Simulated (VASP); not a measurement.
# ZrAu (P4/mmm) in VASP: single point with BLYP

Aim: the single point of ZrAu with BLYP.

All numbers are computed with VASP 6.6.1; they aren't measurements. Logs are shortened: lines on timing, memory, paths and dates and some standing lists are left out, and cuts for length are marked.

## (1) The cell of the first run

It takes space group P4/mmm (No. 123, tetragonal). Conventional cell: a = 3.166 Å, b = 3.166 Å, c = 3.918 Å, α = 90.00°, β = 90.00°, γ = 90.00°. Zr (site symmetry 4/mmm) has 8 Au at 2.97 Å and 6 Zr at 3.17 to 3.92 Å within 4.0 Å. Au (site symmetry 4/mmm) has 8 Zr at 2.97 Å and 6 Au at 3.17 to 3.92 Å within 4.0 Å.

## (2) Single point, BLYP

File INCAR:

```
SYSTEM = ZrAu
  PREC = Accurate
  ENCUT = 500
  EDIFF = 1E-6
  ISMEAR = -1
  SIGMA = 0.1
  LREAL = .FALSE.
  LASPH = .TRUE.
  NELM = 120
  ALGO = Normal
  ISIF = 2
  LWAVE = .FALSE.
  LCHARG = .TRUE.
  GGA = B5
  ALDAX = 1.0
  AGGAX = 1.0
  AGGAC = 1.0
  ALDAC = 0.0
  LELF = .TRUE.
  LVHAR = .TRUE.
  NBANDS = 18
  GGA_COMPAT = .FALSE.
```

File KPOINTS:

```
Automatic mesh
0
G
  10 10 8
  0 0 0
```

File POSCAR:

```
ZrAu
1.0
    3.1656557200      0.0000000000      0.0000000000
    0.0000000000      3.1656557200      0.0000000000
    0.0000000000      0.0000000000      3.9175442800
Zr Au
1 1
Direct
    0.0000000000      0.0000000000      0.0000000000
    0.5000000000      0.5000000000      0.5000000000
```

Potentials or basis: VASP PAW PBE potentials, release 64 (Zr_sv, Au).

Run with:

```bash
> cat potpaw_PBE.64/Zr_sv/POTCAR potpaw_PBE.64/Au/POTCAR > POTCAR
> mpirun -np 1 vasp_std > vasp.out
```

OUTCAR:

```text
SYSTEM = ZrAu
   PREC = Accurate
   ENCUT = 500
   EDIFF = 1E-6
   ISMEAR = -1
   LREAL = .FALSE.
   LASPH = .TRUE.
   NELM = 120
   ISIF = 2
   GGA = B5

 ion  position               nearest neighbor table
   1  0.000  0.000  0.000-   2 2.97   2 2.97   2 2.97   2 2.97   2 2.97   2 2.97   2 2.97   2 2.97

   2  0.500  0.500  0.500-   1 2.97   1 2.97   1 2.97   1 2.97   1 2.97   1 2.97   1 2.97   1 2.97

  LATTYP: Found a simple tetragonal cell.
 ALAT       =     3.1656557200
 C/A-ratio  =     1.2375143182

  Lattice vectors:

 A1 = (   3.1656557200,   0.0000000000,   0.0000000000)
 A2 = (   0.0000000000,   3.1656557200,   0.0000000000)
 A3 = (   0.0000000000,   0.0000000000,   3.9175442800)

Analysis of symmetry for initial positions (statically):
=====================================================================
 Subroutine PRICEL returns:
 Original cell was already a primitive cell.

 Routine SETGRP: Setting up the symmetry group for a
 simple tetragonal supercell.

 Subroutine GETGRP returns: Found 16 space group operations
 (whereof 16 operations were pure point group operations)
 out of a pool of 16 trial point group operations.

The static configuration has the point symmetry D_4h.

Analysis of symmetry for dynamics (positions and initial velocities):
=====================================================================
 Subroutine PRICEL returns:
 Original cell was already a primitive cell.

 Routine SETGRP: Setting up the symmetry group for a
 simple tetragonal supercell.

 Subroutine GETGRP returns: Found 16 space group operations
 (whereof 16 operations were pure point group operations)
 out of a pool of 16 trial point group operations.

The dynamic configuration has the point symmetry D_4h.

 Subroutine INISYM returns: Found 16 space group operations
 (whereof 16 operations are pure point group operations),
 and found     1 'primitive' translations

----------------------------------------------------------------------------------------

                                     Primitive cell

  volume of cell :      39.2592

  direct lattice vectors                    reciprocal lattice vectors
     3.165655720  0.000000000  0.000000000     0.315890321  0.000000000  0.000000000
     0.000000000  3.165655720  0.000000000     0.000000000  0.315890321  0.000000000
     0.000000000  0.000000000  3.917544280     0.000000000  0.000000000  0.255261952

  length of vectors
     3.165655720  3.165655720  3.917544280     0.315890321  0.315890321  0.255261952

  position of ions in fractional coordinates (direct lattice)
     0.000000000  0.000000000  0.000000000
     0.500000000  0.500000000  0.500000000

  ion indices of the primitive-cell ions
   primitive index   ion index
                 1           1
                 2           2

----------------------------------------------------------------------------------------

 KPOINTS: Automatic mesh

Automatic generation of k-mesh.
 Grid dimensions read from file:
 generate k-points for:   10   10    8

 Generating k-lattice:

  Cartesian coordinates                     Fractional coordinates (reciprocal lattice)
     0.031589032  0.000000000  0.000000000     0.100000000  0.000000000  0.000000000
     0.000000000  0.031589032  0.000000000     0.000000000  0.100000000  0.000000000
     0.000000000  0.000000000  0.031907744     0.000000000  0.000000000  0.125000000

  Length of vectors
     0.031589032  0.031589032  0.031907744

  Shift w.r.t. Gamma in fractional coordinates (k-lattice)
     0.000000000  0.000000000  0.000000000

 Subroutine IBZKPT returns following result:
 ===========================================

 Found    105 irreducible k-points:

 Following reciprocal coordinates:
            Coordinates               Weight
  0.000000  0.000000  0.000000      1.000000
  0.100000  0.000000  0.000000      4.000000
  0.200000  0.000000  0.000000      4.000000
  0.300000  0.000000  0.000000      4.000000
  0.400000  0.000000  0.000000      4.000000
  0.500000  0.000000  0.000000      2.000000
[... 16 lines left out ...]
  0.100000  0.000000  0.125000      8.000000
  0.200000  0.000000  0.125000      8.000000
 [... further k-points ...]
   k-points           NKPTS =    105   k-points in BZ     NKDIM =    105   number of bands    NBANDS=     18
   number of dos      NEDOS =    301   number of ions     NIONS =      2
   total plane-waves  NPLWV =  17280
   dimension x,y,z NGX =    24 NGY =   24 NGZ =   30
   dimension x,y,z NGXF=    48 NGYF=   48 NGZF=   60
   ions per type =               1   1
   NGX,Y,Z   is equivalent  to a cutoff of  12.60, 12.60, 12.73 a.u.
   NGXF,Y,Z  is equivalent  to a cutoff of  25.21, 25.21, 25.46 a.u.
 SYSTEM =  ZrAu
   PREC   = accura    normal or accurate (medium, high low for compatibility)
   ISTART =      0    job   : 0-new  1-cont  2-samecut
   ICHARG =      2    charge: 1-file 2-atom 10-const
   ISPIN  =      1    spin polarized calculation?
   LNONCOLLINEAR =      F non collinear calculations
   LSORBIT =      F    spin-orbit coupling
   LASPH  =      T    aspherical Exc in radial PAW
   ENCUT  =  500.0 eV  36.75 Ry    6.06 a.u.   5.77  5.77  7.14*2*pi/ulx,y,z
   NELM   =    120;   NELMIN=  2; NELMDL= -5     # of ELM steps
   EDIFF  = 0.1E-05   stopping-criterion for ELM
   LREAL  =      F    real-space projection
   EDIFFG = 0.1E-04   stopping-criterion for IOM
   NSW    =      0    number of steps for IOM
   IBRION =     -1    ionic relax: 0-MD 1-quasi-New 2-CG
   NFREE  =      0    steps in history (QN), initial steepest desc. (CG)
   ISIF   =      2    stress and relaxation
   ISYM   =      2    0-nonsym 1-usesym 2-fastsym
   POTIM  = 0.5000    time-step for ionic-motion
   TEBEG  =    0.0;   TEEND  =   0.0 temperature during run
   PSTRESS=    0.0 pullay stress
   NELECT =      23.0000    total number of electrons
   NUPDOWN=      -1.0000    fix difference up-down
   EMIN   =  10.00;   EMAX   =-10.00  energy-range for DOS
   EFERMI =   0.00;   METHOD = LEGACY
   ISMEAR =    -1;   SIGMA  =   0.10  broadening in eV -4-tet -1-fermi 0-gaus
   EFERMI_NEDOS =   21; number of points for ismear=-14 and -15
   IALGO  =     38    algorithm
   IMIX   =      4    mixing-type and parameters
     AMIX     =   0.40;   BMIX     =  1.00
     AMIX_MAG =   1.60;   BMIX_MAG =  1.00
  volume/ion in A,a.u.               =      19.63       132.47
  Fermi-wavevector in a.u.,A,eV,Ry     =   1.369842  2.588625 25.530870  1.876466
  Thomas-Fermi vector in A             =   2.495681
   LORBIT       =      0    0 simple, 1 ext, 2 COOP (PROOUT), +10 PAW based schemes
   GGA     = B5    functional components
   LHFCALC =     F    Hartree Fock is set to
   AEXX    =    0.0000 exact exchange contribution
   IVDW    =     0    specifies the selected vdW correction
   LEPSILON=     F    determine dielectric tensor
   LRPA    =     F    only Hartree local field effects (RPA)
 non-spin polarized calculation
  energy-cutoff  :      500.00
  volume of cell :       39.26
 maximum number of plane-waves:      1032
 NGX is ok and might be reduce to    24
   NGX = 11   NGY = 11   NGZ = 15

 number of electron      23.0000003 magnetization

 Free energy of the ion-electron system (eV)
  ---------------------------------------------------
  ext. energy  EPLUGINS =         0.00000000
  ---------------------------------------------------
  free energy    TOTEN  =       -10.78965376 eV

  energy without entropy =      -10.71895738  energy(sigma->0) =      -10.75430557

 E-fermi :  10.3605     XC(G=0): -11.2953

 val. band max:       10.3243674070   @ k =   0.4000   0.3000   0.0000
 cond. band min:      10.3721450192   @ k =   0.5000   0.1000   0.2500
 fundamental gap:      0.0477776122
 Fermi energy:        10.3604855712

 k-point     1 :       0.0000    0.0000    0.0000
  band No.  band energies     occupation
      1     -38.7553      2.00000
      2     -16.9398      2.00000
      3     -16.5514      2.00000
      4     -16.5514      2.00000
      5       2.2530      2.00000
      6       4.2016      2.00000
[... 10 lines left out ...]
     17      18.6133      0.00000
     18      18.6133      0.00000

 k-point     2 :       0.1000    0.0000    0.0000
  band No.  band energies     occupation
      1     -38.7501      2.00000
      2     -16.9349      2.00000
      3     -16.6101      2.00000
      4     -16.5468      2.00000
      5       2.4583      2.00000
      6       4.2723      2.00000
[... 10 lines left out ...]
     17      17.5421      0.00000
     18      19.2227      0.00000

 k-point     3 :       0.2000    0.0000    0.0000
  band No.  band energies     occupation
      1     -38.7362      2.00000
      2     -16.9219      2.00000
      3     -16.7611      2.00000
      4     -16.5348      2.00000
      5       3.0323      2.00000
      6       4.4452      2.00000
[... 10 lines left out ...]
     17      17.1545      0.00000
     18      20.6316      0.00000

 k-point     4 :       0.3000    0.0000    0.0000
  band No.  band energies     occupation
      1     -38.7191      2.00000
      2     -16.9427      2.00000
      3     -16.9058      2.00000
      4     -16.5199      2.00000
      5       3.7994      2.00000
      6       4.7147      2.00000
[... 375 lines left out ...]
      4     -16.5515      2.00000
      5       2.4510      2.00000
      6       4.2746      2.00000
[... 10 lines left out ...]
     17      19.2883      0.00000
     18      19.2883      0.00000

 k-point    23 :       0.1000    0.0000    0.1250
  band No.  band energies     occupation
      1     -38.7494      2.00000
      2     -16.9490      2.00000
      3     -16.6098      2.00000
      4     -16.5468      2.00000
      5       2.6449      2.00000
      6       4.3460      2.00000
[... 10 lines left out ...]
     17      18.2068      0.00000
     18      19.7630      0.00000

 k-point    24 :       0.2000    0.0000    0.1250
  band No.  band energies     occupation
      1     -38.7356      2.00000
      2     -16.9346      2.00000
      3     -16.7596      2.00000
      4     -16.5345      2.00000
      5       3.1729      2.00000
      6       4.5144      2.00000
[... 10 lines left out ...]
     17      16.6767      0.00000
     18      20.9423      0.00000

 [... further k-points ...]

------------------------ aborting loop because EDIFF is reached ----------------------------------------

  FORCE on cell =-STRESS in cart. coord.  units (eV):
  Direction    XX          YY          ZZ          XY          YZ          ZX
  --------------------------------------------------------------------------------------
  -------------------------------------------------------------------------------------
  Total        2.1231692      2.1231692      2.5056958      0.0000000      0.0000000      0.0000000
  in kB       86.6470761     86.6470761    102.2580853      0.0000000      0.0000000      0.0000000
  external PRESSURE =      91.8507458 kB  Pullay stress =       0.0000000 kB

 VOLUME and BASIS-vectors are now :
 -----------------------------------------------------------------------------
  energy-cutoff  :      500.00
  volume of cell :       39.26
      direct lattice vectors                 reciprocal lattice vectors
     3.165655720  0.000000000  0.000000000     0.315890321  0.000000000  0.000000000
     0.000000000  3.165655720  0.000000000     0.000000000  0.315890321  0.000000000
     0.000000000  0.000000000  3.917544280     0.000000000  0.000000000  0.255261952

 POSITION                                       TOTAL-FORCE (eV/Angst)
 -----------------------------------------------------------------------------------
      0.00000      0.00000      0.00000         0.000000      0.000000      0.000000
      1.58283      1.58283      1.95877         0.000000      0.000000      0.000000
 -----------------------------------------------------------------------------------
    total drift:                                0.000000      0.000000     -0.000000

  FREE ENERGIE OF THE ION-ELECTRON SYSTEM (eV)
  ---------------------------------------------------
  free  energy   TOTEN  =       -10.7896537621 eV

  energy  without entropy=      -10.7189573756  energy(sigma->0) =      -10.75430557
```

It took 89 s on 1 thread of Intel Xeon 8481C, shared host; peak memory 0.2 GiB.

Results:

```
Free energy            : -10.7897 eV
Pressure               : 9.2 GPa
Band gap on the k mesh : zero (an odd number of electrons rules out a gap without spin polarisation)
```

Caveat: the cell stands under pressure; the PAW data sets were made with another functional, which shifts forces and pressure a little; spin-orbit coupling is left out, which moves the levels of the heavy elements.

The gap in the log of VASP goes by the Fermi energy; the results here count the filled bands.